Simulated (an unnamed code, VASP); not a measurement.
## Te2Pt (Moncheite) in two plane-wave programs

One calculation is typed for both programs; each brings its own data sets and cutoff. How far apart do they land? The structure shown is the end of the unnamed-code relaxation below.

Main program and level: unnamed code; plane waves, with VASP 6.6.1 beside it; single point at PBE.

**1. Starting point**

Symmetry: P-3m1, No. 164, trigonal system. The conventional cell has a = 4.089 Å, b = 4.089 Å, c = 5.387 Å, α = 90.00°, β = 90.00°, γ = 120.00°. Nearest to Pt lie 6 Te at 2.73 Å. Te has 3 Pt at 2.73 Å nearest. Farther neighbours and most contacts between anions are not listed.

Structure file:

```cif
data_structure
_symmetry_space_group_name_H-M 'P-3m1'
_symmetry_Int_Tables_number 164
_cell_length_a 4.0887
_cell_length_b 4.0887
_cell_length_c 5.3865
_cell_angle_alpha 90.000
_cell_angle_beta 90.000
_cell_angle_gamma 120.000
_cell_volume 77.98
loop_
_atom_site_label
_atom_site_type_symbol
_atom_site_symmetry_multiplicity
_atom_site_Wyckoff_symbol
_atom_site_fract_x
_atom_site_fract_y
_atom_site_fract_z
_atom_site_occupancy
Pt1 Pt 1 a 0.00000 0.00000 0.00000 1
Te1 Te 2 d 0.66667 0.33333 0.74685 1
```

**2. The unnamed code: relaxation, PBE**

The unnamed code runs on its default PAW (the set named soft_2) files.

This run makes the geometry at which the two programs are then compared.

input.yaml

```yaml
crystal:
  lattice:
    - [4.01, 0.0, 0.0]
    - [-2.005, 3.4727618692, 0.0]
    - [0.0, 0.0, 5.201]
  atoms:
    - { symbol: Pt, position: [0.0, 0.0, 0.0] }
    - { symbol: Te, position: [0.6666666667, 0.3333333333, 0.75] }
    - { symbol: Te, position: [0.3333333333, 0.6666666667, 0.25] }
kpoints:
  mp_grid: { grid: [12, 12, 8] }
scf:
  occupations: { method: fermi_dirac, width: 0.08 }
hamiltonian:
  xc: pbe
  pseudopotentials: { kind: paw }
output:
  forces: true
relax:
  f_tol: 0.01
  max_steps: 50
  cell: {}
```

The run is started by

```sh
$ dft run input.yaml --threads 4 --pin off --max-ram 8192MiB --backend cpu --events-out ev --progress --plain --runs-dir out
```

Numbers of over 12 decimals in the logs are rounded to 6 here.

What it wrote:

```text
Engine: dft, aarch64-unknown-linux-gnu
Pseudopotentials: kind: paw
Pseudopotential: Pt, paw, valence charge 18, recommended cutoff 420 eV (normal), Pt.paw
Pseudopotential: Te, paw, valence charge 16, recommended cutoff 420 eV (normal), Te.paw
Functional definition: PBE
  parameter kappa = 0.804
  parameter beta = 0.066725
  exchange = pbe_x(kappa = kappa, mu = beta*pi^2/3)
  correlation = pbe_c(beta = beta)
Crystal: 3 atoms, lattice volume = 72.428 Å³
Basis set: ecut = 420 eV, 1409 PW (Γ), exchange–correlation on 54×54×72 points (8 copies of the dense FFT grid, shifted against one another)
Bands: 30, of which v1, the nominal top of the filled ones, is band 25 counted from 1 (24 counted from 0)
Symmetry: 12 space group operations
Space group: P-3m1 (ITA 164), of the structure as read, at distance tolerance 4.2e-5 Å
k-points: 131 of 1152
Non-local potential: Pt, projectors of the file, l = 0: 3, l = 1: 2, l = 2: 2, l = 3: 1
Non-local potential: Te, projectors of the file, l = 0: 2, l = 1: 2, l = 2: 2, l = 3: 2
PAW form: soft (Blöchl's): semilocal exchange-correlation on the pseudo side does not see the compensation charge
PAW one-centre angular grid: Pt, 590 points (default); XC on 64 Gauss nodes
PAW one-centre angular grid: Te, 590 points (default); XC on 64 Gauss nodes
Initial density: superposition of atomic densities (neutral atoms: chi_scale 0, normalization atom), corrected by the library's trained network
Initial wavefunctions: pseudopotential atomic-orbital guess
Functional: x = pbe(κ = 0.804, μ = 0.219515), c = pbe(β = 0.066725)
SCF iter   1: F=—  HF=-26483.960713 eV  |F-HF|=—  |Δ(HF+E_count)|=         —  Δρ=2.47e-3  dr2=5.00e-3  ethr=1.77e-3  ⟨swp⟩=6.4  Hψ=17053  notcnv=0
preconditioner: auto → LDOS  [metal: Δε(μ)=0.018 eV  Ē_g=9.186 eV  σ=0.080 eV  W_gap=0.06  n_scr=22 (ndim 8)  ℏωp=20.5 eV  f_vac=0.015  D(μ)=1.15/eV (n_scr^D=2)  β→1.0]
SCF iter   2: F=—  HF=-26483.961988 eV  |F-HF|=—  |Δ(HF+E_count)|=   1.27e-3  Δρ=1.99e-3  dr2=4.67e-3  ethr=1.00e-5  ⟨swp⟩=2.0  Hψ=8684  notcnv=0
SCF iter   3: F=—  HF=-26483.960460 eV  |F-HF|=—  |Δ(HF+E_count)|=   1.53e-3  Δρ=2.80e-4  dr2=5.30e-5  ethr=9.33e-6  ⟨swp⟩=2.0  Hψ=6685  notcnv=0
SCF iter   4: F=—  HF=-26483.960461 eV  |F-HF|=—  |Δ(HF+E_count)|=   1.62e-6  Δρ=5.72e-5  dr2=1.39e-6  ethr=1.06e-7  ⟨swp⟩=2.0  Hψ=6730  notcnv=0
iter 5 did not close the SCF: its close was put off for the readings that it lacked (scf_convergence_deferred on its scf_iter line)
SCF iter   5: F=-26483.960465 eV  HF=-26483.960465 eV  |F-HF|=5.91e-8  |Δ(HF+E_count)|=   3.36e-6  Δρ=1.08e-5  dr2=6.21e-8  ethr=2.77e-9  ⟨swp⟩=2.0  Hψ=5518  notcnv=0
SCF iter   6: F=-26483.960465 eV  HF=-26483.960465 eV  |F-HF|=1.32e-9  |Δ(HF+E_count)|=   8.61e-8  Δρ=2.24e-6  dr2=2.96e-9  ethr=1.24e-10  ⟨swp⟩=2.9  Hψ=14355  notcnv=0
SCF 1 converged in 6 iterations: F = -26483.960465 eV  dr2 = 2.96e-9
  greatest PAW one-centre occupation: 1.000 electrons in one spin orbital (limit 2), on the Pt atom at site 0 (counted from 0), in its partial waves of l = 0
relax step   1: F+E_penalty+E_count = -26483.96046482 eV  Δ(F+E_penalty+E_count) = +0.000e0 eV  max|allowed force component| = 1.017e0 eV/Å  Δτ_max = 0.0000 Å  P = +8.645 GPa  Ω = 72.428 Å³  (6 SCF iters, dr2 threshold 1.00e-7 eV, accepted)
[...]
relax step   4: F+E_penalty+E_count = -26484.10953206 eV  Δ(F+E_penalty+E_count) = -4.112e-3 eV  max|allowed force component| = 4.284e-2 eV/Å  Δτ_max = 0.0134 Å  P = +0.106 GPa  Ω = 77.167 Å³  energy of the carried Pulay correction = -1.244e-3 eV  (4 SCF iters, dr2 threshold 3.00e-7 eV, accepted)
[...]
relax step   5: F+E_penalty+E_count = -26484.10958353 eV  Δ(F+E_penalty+E_count) = -5.147e-5 eV  max|allowed force component| = 4.962e-2 eV/Å  Δτ_max = 0.0242 Å  P = -0.143 GPa  Ω = 78.295 Å³  energy of the carried Pulay correction = -1.528e-3 eV  (5 SCF iters, dr2 threshold 1.15e-7 eV, accepted)
[...]
relax step   6: F+E_penalty+E_count = -26484.11049991 eV  Δ(F+E_penalty+E_count) = -9.164e-4 eV  max|allowed force component| = 6.145e-3 eV/Å  Δτ_max = 0.0077 Å  P = -0.028 GPa  Ω = 78.026 Å³  energy of the carried Pulay correction = -1.461e-3 eV  (4 SCF iters, dr2 threshold 2.12e-7 eV, accepted)
[...]
relax step   7: F+E_penalty+E_count = -26484.11052284 eV  Δ(F+E_penalty+E_count) = -2.293e-5 eV  max|allowed force component| = 1.899e-4 eV/Å  Δτ_max = 0.0001 Å  P = -0.001 GPa  Ω = 77.984 Å³  energy of the carried Pulay correction = -1.450e-3 eV  (4 SCF iters, dr2 threshold 8.50e-9 eV, accepted)
[...]
relax step   8: F+E_penalty+E_count = -26484.11177109 eV  Δ(F+E_penalty+E_count) = -1.248e-3 eV  max|allowed force component| = 2.099e-4 eV/Å  Δτ_max = 0.0000 Å  P = -0.012 GPa  Ω = 77.984 Å³  stress off target by 1.68e-2 GPa  SCF on the basis re-selected at this cell (its energy is not comparable with the rows above)  (7 SCF iters)
basis re-selected at this cell: Δ(F+E_penalty+E_count) = -1.248e-3 eV, ΔP = -0.011 GPa vs the last step (what re-selecting the basis moved, of the pressure what is left beyond the Pulay correction that the steps carried, after the strain that the cell walked since its last selection, with what the two solves' SCF thresholds leave and, on support functions, any second-order correction that the steps lacked; it is no measure of the basis error at this ecutwfc). The dense FFT grid was sized anew with the basis: this SCF ran on 30×30×40 points, the steps before it on 27×27×36, so part of this shift can come from that change (see relax.cell in the input reference). [rest of the remark cut]
SCF converged after 7 iterations
Free energy (F): -26484.111771 eV
Harris-Foulkes:  -26484.111771 eV  (|F-HF|=1.46e-11)
Internal energy: -26484.085413 eV  (E = F + TS)
E sigma→0 (E₀):  -26484.098592 eV
Entropy (-TS):   -0.026358 eV (-8.786 meV/atom)
Fermi energy:    12.631730 eV
--- Per-component energies (eV) ---
  E_band       = -748.164304
  E_kinetic    = 998.922260
  E_local      = -4736.507176  (includes V_loc(G=0)·N_el)
  E_nonlocal   = -421.522088
  E_hartree    = 2485.886468
  E_xc         = -510.689822
  E_vxc        = -511.587092  (∫ρ·V_xc dr)
  E_paw        = -18779.084308  (= ΣΔE_a)
  E_vpaw       = -1049.243029  (= ΣTr[D̂ρ^β])
  E_aug_tail   = -0.000134  (compensation charges beyond the density's cutoff)
  E_ewald      = -5521.090615
  E_smearing   = -0.026358  (= −TS)
  E_closure    = -0.000000  (closes the sum)
  Σ components = -26484.111771   (vs F -26484.111771, Δ=0.00e0)
--- Forces (eV/Å), atoms counted from 1 ---
  atom   1  Pt     0.00000000     0.00000000     0.00000000
  atom   2  Te     0.00000000    -0.00000000    -0.00020994
  atom   3  Te     0.00000000     0.00000000     0.00020994
  max |Σ_I F_I| component: 2.89e-19 eV/Å
--- Stress (GPa, compression-positive) ---
       -0.009770      -0.000000       0.000000
       -0.000000      -0.009770       0.000000
       -0.000000       0.000000      -0.016779
  P = ⅓ Tr σ = -0.0121 GPa (-0.121 kbar)
--- Relaxed structure (7 steps of the walk, 6 accepted, 1 SCFs on fresh bases) ---
  F+E_penalty+E_count = -26484.11177109 eV   max|allowed force component| = 2.099e-4 eV/Å   (the final SCF, on the basis selected at the relaxed cell)
  cell:  # Å, volume = 77.9835 Å³
    - [4.088676, 0, 0]
    - [-2.044338, 3.540898, 7.105326318609939e-18]
    - [0, 1.0641329171162903e-17, 5.386502]
  atoms:
    - { symbol: Pt, position: [0, 0, -4.447153690897409e-19] }
    - { symbol: Te, position: [0.666667, 0.333333, 0.746850] }
    - { symbol: Te, position: [0.333333, 0.666667, 0.253150] }
```

Elapsed: 28 s, on 4 threads of Arm Neoverse V1, shared host; peak memory 0.56 GiB.

**3. VASP: single point, PBE**

The same cell, functional, mesh and smearing now go to VASP, with its own data sets and cutoff.

Lines of VASP's logs that name or quote its potential files are left out.

INCAR

```
SYSTEM = Te2Pt
PREC = Accurate
ENCUT = 400
EDIFF = 1E-06
NELM = 100
ISMEAR = -1
SIGMA = 0.08
LREAL = .FALSE.
ALGO = Normal
GGA = PE
NBANDS = 17
LASPH = .TRUE.
LORBIT = 11
LWAVE = .FALSE.
LCHARG = .FALSE.
KPAR = 2
ISIF = 2
```

POSCAR

```
Te2Pt
1.0
    4.0886762782      0.0000000000      0.0000000000
   -2.0443381391      3.5408975248      0.0000000000
    0.0000000000      0.0000000000      5.3865019951
Pt Te
1 2
Direct
    0.0000000000      0.0000000000      0.0000000000
    0.6666666667      0.3333333333      0.7468495014
    0.3333333333      0.6666666667      0.2531504986
```

KPOINTS

```
Automatic mesh
0
Gamma
12 12 8
0 0 0
```

PAW data sets: Pt and Te (PBE family, release 64).

The run is started by

```sh
$ mpirun -np 2 vasp_std
```

What it wrote:

```text
[banner, memory and clock lines left out]
running    2 mpi-ranks, on    1 nodes
 distrk:  each k-point on    1 cores,    2 groups
 distr:  one band on    1 cores,    1 groups

 POSCAR found type information on POSCAR PtTe
 POSCAR found :  2 types and       3 ions
 LDA part: xc-table for (Slater+PW92), standard interpolation
 POSCAR, INCAR and KPOINTS ok, starting setup
 FFT: planning ... GRIDC
 FFT: planning ... GRID_SOFT
 FFT: planning ... GRID
 WAVECAR not read
 entering main loop
       N       E                     dE             d eps       ncg     rms          rms(c)
DAV:   1     0.890158383747E+02    0.89016E+02   -0.79425E+03  4494   0.878E+02
DAV:   2    -0.103189914046E+02   -0.99335E+02   -0.96395E+02  5670   0.177E+02
DAV:   3    -0.139207642835E+02   -0.36018E+01   -0.35801E+01  5212   0.355E+01
DAV:   4    -0.139718074207E+02   -0.51043E-01   -0.51026E-01  6438   0.454E+00
DAV:   5    -0.139722740097E+02   -0.46659E-03   -0.46658E-03  5563   0.341E-01    0.121E+01
DAV:   6    -0.137225363190E+02    0.24974E+00   -0.23131E+00  4619   0.129E+01    0.814E+00
DAV:   7    -0.136076724266E+02    0.11486E+00   -0.55431E-01  4570   0.705E+00    0.368E+00
DAV:   8    -0.135850510077E+02    0.22621E-01   -0.68209E-02  4960   0.206E+00    0.886E-01
DAV:   9    -0.135836048212E+02    0.14462E-02   -0.79752E-03  5052   0.760E-01    0.408E-01
DAV:  10    -0.135837176254E+02   -0.11280E-03   -0.12977E-03  5096   0.227E-01    0.894E-02
DAV:  11    -0.135836957272E+02    0.21898E-04   -0.14840E-04  5395   0.913E-02    0.655E-02
DAV:  12    -0.135836962857E+02   -0.55849E-06   -0.11523E-05  5323   0.211E-02    0.363E-02
DAV:  13    -0.135836968718E+02   -0.58611E-06   -0.58547E-06  4656   0.161E-02
   1 F= -.13583697E+02 E0= -.13570379E+02  d E =-.266357E-01
```

Parts of OUTCAR (step 3):

```text
ion  position               nearest neighbor table
   1  0.000  0.000  0.000-   2 2.73   3 2.73   2 2.73   3 2.73   2 2.73   3 2.73
   2  0.667  0.333  0.747-   1 2.73   1 2.73   1 2.73   3 3.56   3 3.56   3 3.56   3 3.61   3 3.61
                             3 3.61
   3  0.333  0.667  0.253-   1 2.73   1 2.73   1 2.73   2 3.56   2 3.56   2 3.56   2 3.61   2 3.61
                             2 3.61

  LATTYP: Found a hexagonal cell.
 ALAT       =     4.0886762782
 C/A-ratio  =     1.3174195335

 Subroutine GETGRP returns: Found 12 space group operations
 (whereof 12 operations were pure point group operations)

The static configuration has the point symmetry D_3d.

 Found    131 irreducible k-points:

   k-points           NKPTS =    131   k-points in BZ     NKDIM =    131   number of bands    NBANDS=     17

   dimension x,y,z NGX =    28 NGY =   28 NGZ =   36
   dimension x,y,z NGXF=    56 NGYF=   56 NGZF=   72

   ENCUT  =  400.0 eV  29.40 Ry    5.42 a.u.   6.67  6.67  8.78*2*pi/ulx,y,z

   NELECT =      22.0000    total number of electrons

 k-points in reciprocal lattice and weights: Automatic mesh
   0.00000000  0.00000000  0.00000000       0.001
   0.08333333  0.00000000  0.00000000       0.005
   0.16666667  0.00000000  0.00000000       0.005
   0.25000000  0.00000000  0.00000000       0.005
   0.33333333  0.00000000  0.00000000       0.005
   0.41666667  0.00000000  0.00000000       0.005
   0.50000000  0.00000000  0.00000000       0.003
   0.08333333  0.08333333  0.00000000       0.005
   0.16666667  0.08333333  0.00000000       0.010
[...]
0.33333333  0.25000000  0.50000000       0.010
   0.33333333  0.33333333  0.50000000       0.002

 average (electrostatic) potential at core
       1 -66.8517       2 -87.3522       3 -87.3522

 E-fermi :   7.8329

 k-point     1 :       0.0000    0.0000    0.0000
  band No.  band energies     occupation
    ...
      6       4.2629      2.00000
      7       4.2629      2.00000
      8       5.2888      2.00000
      9       7.3587      1.99469
     10       7.3587      1.99469
     11       8.9262      0.00000
     12       8.9262      0.00000
     13       9.1093      0.00000
     14      10.7602      0.00000
     15      11.7690      0.00000
    ...

 k-point     2 :       0.0833    0.0000    0.0000
  band No.  band energies     occupation
    ...
      6       4.2023      2.00000
      7       4.2279      2.00000
      8       5.2051      2.00000
      9       6.8810      1.99999
     10       7.1665      1.99952
     11       8.3932      0.00182
     12       9.0585      0.00000
     13       9.3308      0.00000
     14      11.2902      0.00000
     15      12.1486      0.00000
    ...

 k-point     3 :       0.1667    0.0000    0.0000
  band No.  band energies     occupation
    ...
      7       4.1451      2.00000
      8       4.9279      2.00000
      9       6.1414      2.00000
     10       6.7178      2.00000
     11       7.6428      1.82997
     12       9.3449      0.00000
     13       9.3971      0.00000
     14      11.8409      0.00000
     15      12.5838      0.00000
     16      14.0877      0.00000
    ...

  Total       -0.0939711     -0.0939711     -0.0705496     -0.0000000      0.0000000      0.0000000
  in kB       -1.9306440     -1.9306440     -1.4494473     -0.0000000      0.0000000      0.0000000
  external PRESSURE =      -1.7702451 kB  Pullay stress =       0.0000000 kB

  energy-cutoff  :      400.00
  volume of cell :       77.98
      direct lattice vectors                 reciprocal lattice vectors
     4.088676278  0.000000000  0.000000000     0.244577935  0.141207136  0.000000000
    -2.044338139  3.540897525  0.000000000     0.000000000  0.282414273  0.000000000
     0.000000000  0.000000000  5.386501995     0.000000000  0.000000000  0.185649240

 POSITION                                       TOTAL-FORCE (eV/Angst)
 -----------------------------------------------------------------------------------
      0.00000      0.00000      0.00000         0.000000      0.000000      0.000000
      2.04434      1.18030      4.02291        -0.000000      0.000000      0.008398
     -0.00000      2.36060      1.36360         0.000000     -0.000000     -0.008398
 -----------------------------------------------------------------------------------
    total drift:                               -0.000000     -0.000000      0.000000

  FREE ENERGIE OF THE ION-ELECTRON SYSTEM (eV)
  ---------------------------------------------------
  free  energy   TOTEN  =       -13.5836968718 eV

  energy  without entropy=      -13.5570611497  energy(sigma->0) =      -13.57037901

 total charge
# of ion       s       p       d       tot
------------------------------------------
    1        0.656   0.598   8.066   9.320
    2        1.398   1.846   0.062   3.306
    3        1.398   1.846   0.062   3.306
--------------------------------------------------
tot          3.452   4.291   8.190  15.933

[... 3 further parts left out ...]
```

The run ends at a pressure of -0.18 GPa, with forces up to 0.0084 eV/Å.

**4. Comparison**

Known differences besides the potentials themselves: the data sets hold 50 valence electrons in the unnamed code (default PAW (the set named soft_2) files) and 22 in VASP; the cutoff is 420 eV in the unnamed code and 400 eV in VASP; the unnamed code's pressure holds a Pulay correction, VASP's none. Total energies have different zeros and are not compared.

Compared:

| quantity | unnamed code | VASP | difference |
| --- | --- | --- | --- |
| pressure (GPa) | -0.01 | -0.18 | +0.16 |

At this near-relaxed geometry the largest component of a force difference is 9 meV/Å.

**5. Further runs**

Further runs change the set-up of one program: the unnamed code's method, potentials or start, or VASP's data sets, cutoff or form of LDA. The table gives the unnamed code less VASP for each quantity, since a change that brings one quantity closer may part another.

| run | r.m.s. force difference (meV/Å) | pressure (GPa) |
| --- | --- | --- |
| as above | 4.1 | 0.16 |
| VASP with the data sets Pt_sv_GW and Te_GW and a cutoff of 520 eV | 6.4 | 0.79 |

**6. Summary of results**

```json
{"difference in pressure (single point, PBE)": "0.16 GPa"}
```

In words: The difference in pressure is 0.16 GPa (single point, PBE), within the 1 GPa picked in this series as the mark of a large difference. Single point, PBE, VASP with the data sets Pt_sv_GW and Te_GW and a cutoff of 520 eV: r.m.s. force difference goes from 4.1 to 6.4 meV/Å; the difference in pressure goes from 0.16 to 0.79 GPa. How closely two codes agree says nothing of how well the functional describes the real material.

[Lines on the potential files, build, host, timing and source positions are cut from VASP's logs without a mark.]

[Logs are printed without paths, hosts, clocks, repeated set-up lines and the standing remarks that a program may print on its own settings, such as how far it seeks lower states.]

[Hosts, paths, dates, database ids (printed as entryN), source tags and the programs' standing remarks are cut or masked in the printed files.]
